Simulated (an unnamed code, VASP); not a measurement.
# MnS (Browneite): VASP beside the unnamed code

One calculation is typed for both programs; each brings its own data sets and cutoff. How far apart do they land? The cell comes out of the VASP series on this material, whose earlier steps may have relaxed, scaled or displaced it; both programs get it as it stands.

Calculated with the unnamed code; plane waves, with VASP 6.6.1 beside it; relaxation of cell and atoms at PBEsol and relaxation of cell and atoms at LDA.

## (1) The starting structure

Symmetry: R3m, No. 160, trigonal system. The conventional cell has a = 3.882 Å, b = 3.882 Å, c = 8.981 Å, α = 90.00°, β = 90.00°, γ = 120.00°. Nearest to Mn lie 4 S at 2.26 to 2.36 Å. Nearest to S lie 4 Mn at 2.26 to 2.36 Å. Farther neighbours and most contacts between anions are not listed.

Structure file:

```cif
data_structure
_symmetry_space_group_name_H-M 'P 1'
_symmetry_Int_Tables_number 1
_cell_length_a 3.8820
_cell_length_b 3.8820
_cell_length_c 7.4794
_cell_angle_alpha 58.733
_cell_angle_beta 58.733
_cell_angle_gamma 60.000
_cell_volume 78.14
loop_
_atom_site_label
_atom_site_type_symbol
_atom_site_fract_x
_atom_site_fract_y
_atom_site_fract_z
_atom_site_occupancy
Mn1 Mn 0.00062 0.00062 0.99908 1
Mn2 Mn 0.00062 0.00062 0.49908 1
S3 S 0.74938 0.74938 0.37592 1
S4 S 0.74938 0.74938 0.87592 1
```

## (2) VASP: relaxation of cell and atoms, PBEsol

The relaxed volume is the usual yardstick between codes: its relative difference is about their pressure difference at one cell divided by the bulk modulus.

Lines of VASP's logs that name or quote its potential files are left out.

The input, INCAR:

```
SYSTEM = MnS
PREC = Accurate
ENCUT = 450
EDIFF = 1E-06
NELM = 100
ISMEAR = 0
SIGMA = 0.03
LREAL = .FALSE.
ALGO = Normal
GGA = PS
NBANDS = 27
ISPIN = 2
MAGMOM = 4 -4 0 0
LMAXMIX = 4
LORBIT = 11
LWAVE = .FALSE.
LCHARG = .FALSE.
KPAR = 4
IBRION = 2
NSW = 50
ISIF = 3
EDIFFG = -0.004
```

The input, POSCAR:

```
MnS
1.0
    0.0000000000      2.7450076093      2.7450076093
    2.7450076093      0.0000000000      2.7450076093
    5.2867459677      5.2867459677      0.2032692510
Mn S
2 2
Direct
    0.0006160161      0.0006160161      0.9990759759
    0.0006160161      0.0006160161      0.4990759759
    0.7493839839      0.7493839839      0.3759240241
    0.7493839839      0.7493839839      0.8759240241
```

The input, KPOINTS:

```
Automatic mesh
0
Gamma
6 6 6
0 0 0
```

The projector-augmented-wave data sets are Mn_pv and S (PBE family, release 64).

Run with:

```
> mpirun -np 4 vasp_std
```

Numbers of over 12 decimals in the logs are rounded to 6 here.

The program printed:

```text
[banner, memory and clock lines left out]
running    4 mpi-ranks, on    1 nodes
 distrk:  each k-point on    1 cores,    4 groups
 distr:  one band on    1 cores,    1 groups

 POSCAR found type information on POSCAR MnS
 POSCAR found :  2 types and       4 ions
|                                                                             |
|               ----> ADVICE to this user running VASP <----                  |
|                                                                             |
|     You enforced a specific xc type in the INCAR file but a different       |
|     [... a line on the potential file left out ...]
|     I HOPE YOU KNOW WHAT YOU ARE DOING!                                     |
|                                                                             |

 LDA part: xc-table for (Slater+PW92), standard interpolation
 POSCAR, INCAR and KPOINTS ok, starting setup
 FFT: planning ... GRIDC
 FFT: planning ... GRID_SOFT
 FFT: planning ... GRID
 WAVECAR not read
 entering main loop
       N       E                     dE             d eps       ncg     rms          rms(c)
DAV:   1     0.347774726110E+03    0.34777E+03   -0.19625E+04  3808   0.133E+03
DAV:   2    -0.526202408311E+01   -0.35304E+03   -0.34082E+03  3483   0.386E+02
DAV:   3    -0.320433956156E+02   -0.26781E+02   -0.26385E+02  3958   0.111E+02
DAV:   4    -0.327831892084E+02   -0.73979E+00   -0.73748E+00  4030   0.186E+01
DAV:   5    -0.327967982578E+02   -0.13609E-01   -0.13605E-01  4095   0.287E+00    0.168E+01
DAV:   6    -0.306632203087E+02    0.21336E+01   -0.25637E+01  3880   0.498E+01    0.157E+01
DAV:   7    -0.301570715201E+02    0.50615E+00   -0.54844E+00  3694   0.263E+01    0.882E+00
DAV:   8    -0.301941297725E+02   -0.37058E-01   -0.45415E-01  4245   0.372E+00    0.474E+00
DAV:   9    -0.301654948322E+02    0.28635E-01   -0.98873E-02  3968   0.316E+00    0.106E+00
DAV:  10    -0.301746372909E+02   -0.91425E-02   -0.44753E-02  3944   0.179E+00    0.324E-01
DAV:  11    -0.301757360800E+02   -0.10988E-02   -0.29529E-03  3720   0.437E-01    0.130E-01
DAV:  12    -0.301757925199E+02   -0.56440E-04   -0.40365E-04  3947   0.102E-01    0.103E-01
DAV:  13    -0.301757952982E+02   -0.27783E-05   -0.89808E-05  4043   0.717E-02    0.702E-02
DAV:  14    -0.301758092254E+02   -0.13927E-04   -0.40345E-05  3774   0.685E-02    0.241E-02
DAV:  15    -0.301758136145E+02   -0.43891E-05   -0.76521E-06  3714   0.235E-02    0.809E-03
DAV:  16    -0.301758134288E+02    0.18570E-06   -0.72788E-07  2166   0.613E-03
   1 F= -.30175813E+02 E0= -.30175813E+02  d E =-.301758E+02  mag=    -0.0000
[...]
2 F= -.30176008E+02 E0= -.30176008E+02  d E =-.194126E-03  mag=     0.0000
[...]
3 F= -.30176007E+02 E0= -.30176007E+02  d E =-.193453E-03  mag=     0.0000
[...]
4 F= -.30176004E+02 E0= -.30176004E+02  d E =-.190276E-03  mag=     0.0000
[...]
5 F= -.30176007E+02 E0= -.30176007E+02  d E =-.193215E-03  mag=    -0.0000
 curvature:  -0.03 expect dE=-0.152E-05 dE for cont linesearch -0.747E-06
 ZBRENT: accuracy reached
 trial: gam= 0.00000 g(F)=  0.307E-04 g(S)=  0.207E-04 ort =-0.984E-04 (trialstep = 0.101E+01)
 search vector abs. value=  0.514E-04
 bond charge predicted
       N       E                     dE             d eps       ncg     rms          rms(c)
DAV:   1    -0.301761827460E+02   -0.17549E-03   -0.10751E-02  4228   0.212E+00    0.176E-01
DAV:   2    -0.301760350961E+02    0.14765E-03   -0.31408E-03  3677   0.652E-01    0.124E-01
DAV:   3    -0.301760289779E+02    0.61181E-05   -0.21632E-04  3600   0.175E-01    0.479E-02
DAV:   4    -0.301760168329E+02    0.12145E-04   -0.49572E-05  3730   0.372E-02    0.206E-02
DAV:   5    -0.301760133567E+02    0.34761E-05   -0.13758E-05  3906   0.366E-02    0.153E-02
DAV:   6    -0.301760130969E+02    0.25983E-06   -0.27635E-06  3052   0.160E-02
   6 F= -.30176013E+02 E0= -.30176013E+02  d E =-.645307E-05  mag=    -0.0000
 trial-energy change:   -0.000006  1 .order   -0.000023   -0.000052    0.000006
 step:   0.4758(harm=  0.9114)  dis= 0.00017  next Energy=   -30.176017 (dE=-0.105E-04)
 reached required accuracy - stopping structural energy minimisation
```

Hardware: 4 MPI ranks of AMD EPYC 7R43 (Zen 3), shared host.

OUTCAR, selected parts (step 2):

```text
ion  position               nearest neighbor table
   1  0.001  0.001  0.999-   3 2.26   4 2.36   4 2.36   4 2.36
   2  0.001  0.001  0.499-   4 2.26   3 2.36   3 2.36   3 2.36
   3  0.749  0.749  0.376-   1 2.26   2 2.36   2 2.36   2 2.36
   4  0.749  0.749  0.876-   2 2.26   1 2.36   1 2.36   1 2.36

  LATTYP: Found a trigonal (rhomboedric) cell.
 ALAT       =     6.3930079534
 COS(alpha) =     0.8156357904

 Subroutine GETGRP returns: Found  6 space group operations
 (whereof  6 operations were pure point group operations)

The static configuration has the point symmetry C_3v.

 Found     32 irreducible k-points:

   k-points           NKPTS =     32   k-points in BZ     NKDIM =     32   number of bands    NBANDS=     27

   dimension x,y,z NGX =    28 NGY =   28 NGZ =   54
   dimension x,y,z NGXF=    56 NGYF=   56 NGZF=  108

   ENCUT  =  450.0 eV  33.07 Ry    5.75 a.u.   6.71  6.71 12.94*2*pi/ulx,y,z

   NELECT =      38.0000    total number of electrons

 k-points in reciprocal lattice and weights: Automatic mesh
   0.00000000  0.00000000  0.00000000       0.005
   0.16666667  0.00000000  0.00000000       0.028
   0.33333333  0.00000000  0.00000000       0.028
   0.50000000  0.00000000  0.00000000       0.014
   0.16666667  0.16666667  0.00000000       0.028
   0.33333333  0.16666667  0.00000000       0.056
   0.50000000  0.16666667  0.00000000       0.056
  -0.33333333  0.16666667  0.00000000       0.056
  -0.16666667  0.16666667  0.00000000       0.028
[...]
0.00000000  0.00000000  0.50000000       0.005
   0.50000000  0.00000000  0.50000000       0.014

 average (electrostatic) potential at core
       1 -69.4277       2 -69.4277       3 -86.6778       4 -86.6778

 E-fermi :   5.2853

 spin component 1
 k-point     1 :       0.0000    0.0000    0.0000
  band No.  band energies     occupation
    ...
     15       2.8220      1.00000
     16       2.8220      1.00000
     17       4.2498      1.00000
     18       5.1010      1.00000
     19       5.1010      1.00000
     20       6.3116      0.00000
     21       6.3116      0.00000
     22       7.0984      0.00000
     23       7.9800      0.00000
     24       8.1985      0.00000
    ...

 k-point     2 :       0.1667    0.0000    0.0000
  band No.  band energies     occupation
    ...
     15       2.7493      1.00000
     16       2.8021      1.00000
     17       3.9566      1.00000
     18       4.5424      1.00000
     19       4.8404      1.00000
     20       6.1849      0.00000
     21       6.2507      0.00000
     22       7.2730      0.00000
     23       7.8247      0.00000
     24       7.9738      0.00000
    ...

 k-point     3 :       0.3333    0.0000    0.0000
  band No.  band energies     occupation
    ...
     15       2.6203      1.00000
     16       2.7684      1.00000
     17       3.4102      1.00000
     18       4.0428      1.00000
     19       4.3597      1.00000
     20       5.9043      0.00000
     21       6.2386      0.00000
     22       6.6658      0.00000
     23       7.2554      0.00000
     24       7.4597      0.00000
    ...

 k-point     4 :       0.5000    0.0000    0.0000
  band No.  band energies     occupation
    ...
     15       2.7558      1.00000
     16       2.8066      1.00000
     17       2.9602      1.00000
     18       3.9830      1.00000
     19       4.1249      1.00000
     20       5.8875      0.00000
     21       6.1965      0.00000
     22       6.3364      0.00000
     23       6.9629      0.00000
     24       7.1137      0.00000
    ...

 k-point     5 :       0.1667    0.1667    0.0000
  band No.  band energies     occupation
    ...
     15       2.7029      1.00000
     16       2.7723      1.00000
     17       4.0553      1.00000
     18       4.6009      1.00000
     19       4.7648      1.00000
     20       6.0438      0.00000
     21       6.4566      0.00000
     22       7.4434      0.00000
     23       7.6113      0.00000
     24       7.7559      0.00000
    ...

 k-point     6 :       0.3333    0.1667    0.0000
  band No.  band energies     occupation
    ...
     15       2.5929      1.00000
     16       2.7676      1.00000
     17       3.7096      1.00000
     18       4.1022      1.00000
     19       4.4676      1.00000
     20       5.9283      0.00000
     21       6.2038      0.00000
     22       6.8954      0.00000
     23       7.1761      0.00000
     24       7.5427      0.00000
    ...

  Total       -0.0010472     -0.0010472     -0.0010472     -0.0150899      0.0150899      0.0150899
  in kB       -0.0215341     -0.0215341     -0.0215341     -0.3102898      0.3102898      0.3102898
  external PRESSURE =      -0.0215341 kB  Pullay stress =       0.0000000 kB

  energy-cutoff  :      450.00
  volume of cell :       77.92
      direct lattice vectors                 reciprocal lattice vectors
    -0.000000000  2.743148503  2.743148503    -0.185898944  0.178645666  0.185898944
     2.743148503 -0.000000000  2.743148503     0.178645666 -0.185898944  0.185898944
     5.280274849  5.280274849  0.206022156     0.096576111  0.096576111 -0.096576111

 POSITION                                       TOTAL-FORCE (eV/Angst)
 -----------------------------------------------------------------------------------
      5.27685      5.27685      0.20944         0.000048      0.000048     -0.000048
      2.63672      2.63672      0.10643         0.000048      0.000048     -0.000048
      4.04089      4.04089      4.18856        -0.000048     -0.000048      0.000048
      6.68102      6.68102      4.29157        -0.000048     -0.000048      0.000048
 -----------------------------------------------------------------------------------
    total drift:                                0.000561      0.000561     -0.000453

  FREE ENERGIE OF THE ION-ELECTRON SYSTEM (eV)
  ---------------------------------------------------
  free  energy   TOTEN  =       -30.1760130969 eV

  energy  without entropy=      -30.1760130969  energy(sigma->0) =      -30.17601310

 reached required accuracy - stopping structural energy minimisation

 total charge
# of ion       s       p       d       tot
------------------------------------------
    1        0.286   6.251   5.000  11.537
    2        0.286   6.251   5.000  11.537
    3        1.310   2.438   0.000   3.748
    4        1.310   2.438   0.000   3.748
--------------------------------------------------
tot          3.192  17.378   9.999  30.569

 magnetization (x)
# of ion       s       p       d       tot
------------------------------------------
    1        0.027   0.052   3.816   3.895
    2       -0.027  -0.052  -3.816  -3.895
    3       -0.005  -0.021   0.000  -0.026
    4        0.005   0.021   0.000   0.026
--------------------------------------------------
tot          0.000   0.000   0.000   0.000

[... 1 further part left out ...]
```

CONTCAR:

```
MnS
   1.00000000000000
    -0.0000000000000401    2.7431485027458091    2.7431485027458891
     2.7431485027458091   -0.0000000000000401    2.7431485027458891
     5.2802748492352949    5.2802748492352949    0.2060221563561831
  Mn              S
     2     2
Direct
     0.0006608774812891    0.0006608774812891    0.9990086838280601
     0.0006608774812891    0.0006608774812891    0.4990086838280601
     0.7493391225187108    0.7493391225187108    0.3759913161719399
     0.7493391225187108    0.7493391225187108    0.8759913161719399
```

[end of part 1 of 2]

[Lines on the potential files, build, host, timing and source positions are cut from VASP's logs without a mark.]

[Logs are printed without paths, hosts, clocks, repeated set-up lines and the standing remarks that a program may print on its own settings, such as how far it seeks lower states.]

[Hosts, paths, dates, database ids (printed as entryN), source tags and the programs' standing remarks are cut or masked in the printed files.]
